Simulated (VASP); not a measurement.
# Si: band gap with a hybrid functional, by functional

Si, Fd-3m (no. 227), 2 atoms in the cell.

| Functional | Gap, path and mesh (eV) | Direct gap, path and mesh (eV) | Gap on the mesh (eV) | Direct gap at Γ (eV) | Time (s) |
|---|---|---|---|---|---|
| hybrid, GGA = PE LMODELHF = True AEXX = 0.1 BEXX = 0.1 HFSCREEN = 1.2 | 1.21 | 3.12 | 1.21 | 3.12 | 170 |
| hybrid, GGA = PE LMODELHF = True AEXX = 0.1 BEXX = 0.25 HFSCREEN = 1.2 | 1.23 | 3.16 | 1.23 | 3.16 | 178 |
| hybrid, GGA = PE LMODELHF = True AEXX = 0.1 BEXX = 0.5 HFSCREEN = 1.2 | 1.27 | 3.24 | 1.28 | 3.24 | 183 |
| hybrid, GGA = PE LMODELHF = True AEXX = 0.1 BEXX = 0.75 HFSCREEN = 1.2 | 1.32 | 3.31 | 1.32 | 3.31 | 183 |
| hybrid, GGA = PE LMODELHF = True AEXX = 0.1 BEXX = 1.0 HFSCREEN = 1.2 | 1.36 | 3.38 | 1.36 | 3.38 | 190 |

## Input of the first row

INCAR.step1:
```
SYSTEM = Si
PREC     = Accurate       ! precision mode
ENCUT    = 450            ! plane-wave cutoff, eV
EDIFF    = 1E-5           ! SCF threshold, eV
ISMEAR   = 0              ! smearing method
SIGMA    = 0.02           ! smearing width, eV
LREAL    = .FALSE.        ! projectors in reciprocal space
LASPH    = .TRUE.         ! aspherical terms in the spheres
GGA_COMPAT= .FALSE.      
ALGO     = Normal         ! electronic algorithm
NELM     = 150            ! most SCF steps
ISIF     = 2              ! what is computed and relaxed
LWAVE    = .TRUE.         ! write WAVECAR
LCHARG   = .FALSE.        ! write CHGCAR
GGA      = PE             ! functional
NBANDS   = 11             ! bands
KPAR     = 4             
```

INCAR.step2, as INCAR.step1 but for:
```
- EDIFF = 1E-5
- LWAVE = .TRUE.
+ EDIFF = 1E-6
+ LWAVE = .FALSE.
+ ISTART = 1
+ LHFCALC = .TRUE.
+ LMODELHF = .TRUE.
+ AEXX = 0.1
+ BEXX = 0.1
+ HFSCREEN = 1.2
+ PRECFOCK = Fast
+ HFRCUT = -1
```

KPOINTS:
```
k-points
0
Gamma
  6 6 6
```

KPOINTS_OPT:
```
path GXWKGLUWLK,UX
4
line-mode
reciprocal
 0.0000000000  0.0000000000  0.0000000000  G
 0.5000000000  0.0000000000  0.5000000000  X

 0.5000000000  0.0000000000  0.5000000000  X
 0.5000000000  0.2500000000  0.7500000000  W

 0.5000000000  0.2500000000  0.7500000000  W
 0.3750000000  0.3750000000  0.7500000000  K

 0.3750000000  0.3750000000  0.7500000000  K
 0.0000000000  0.0000000000  0.0000000000  G

 0.0000000000  0.0000000000  0.0000000000  G
 0.5000000000  0.5000000000  0.5000000000  L

 0.5000000000  0.5000000000  0.5000000000  L
 0.6250000000  0.2500000000  0.6250000000  U

 0.6250000000  0.2500000000  0.6250000000  U
 0.5000000000  0.2500000000  0.7500000000  W

 0.5000000000  0.2500000000  0.7500000000  W
 0.5000000000  0.5000000000  0.5000000000  L

 0.5000000000  0.5000000000  0.5000000000  L
 0.3750000000  0.3750000000  0.7500000000  K

 0.6250000000  0.2500000000  0.6250000000  U
 0.5000000000  0.0000000000  0.5000000000  X
```

POSCAR:
```
Si
1.0
    0.0000000000      2.7218511865      2.7218511865
    2.7218511865      0.0000000000      2.7218511865
    2.7218511865      2.7218511865      0.0000000000
Si
2
Direct
    0.5000000000      0.5000000000      0.5000000000
    0.7500000000      0.7500000000      0.7500000000
```

Commands (each step's output is kept before the next begins):
```
cat potpaw_PBE.64/Si/POTCAR > POTCAR
cp INCAR.step1 INCAR
mpirun -np 4 vasp_std > vasp.out
cp INCAR.step2 INCAR
mpirun -np 4 vasp_std > vasp.out
```

Changes of the last row against the first:
```
(step 2)
- BEXX = 0.1
+ BEXX = 1.0
```

VASP 6.6.1 took 170 s on 4 cores (AMD EPYC 7R13 (Zen 3)), a shared host.
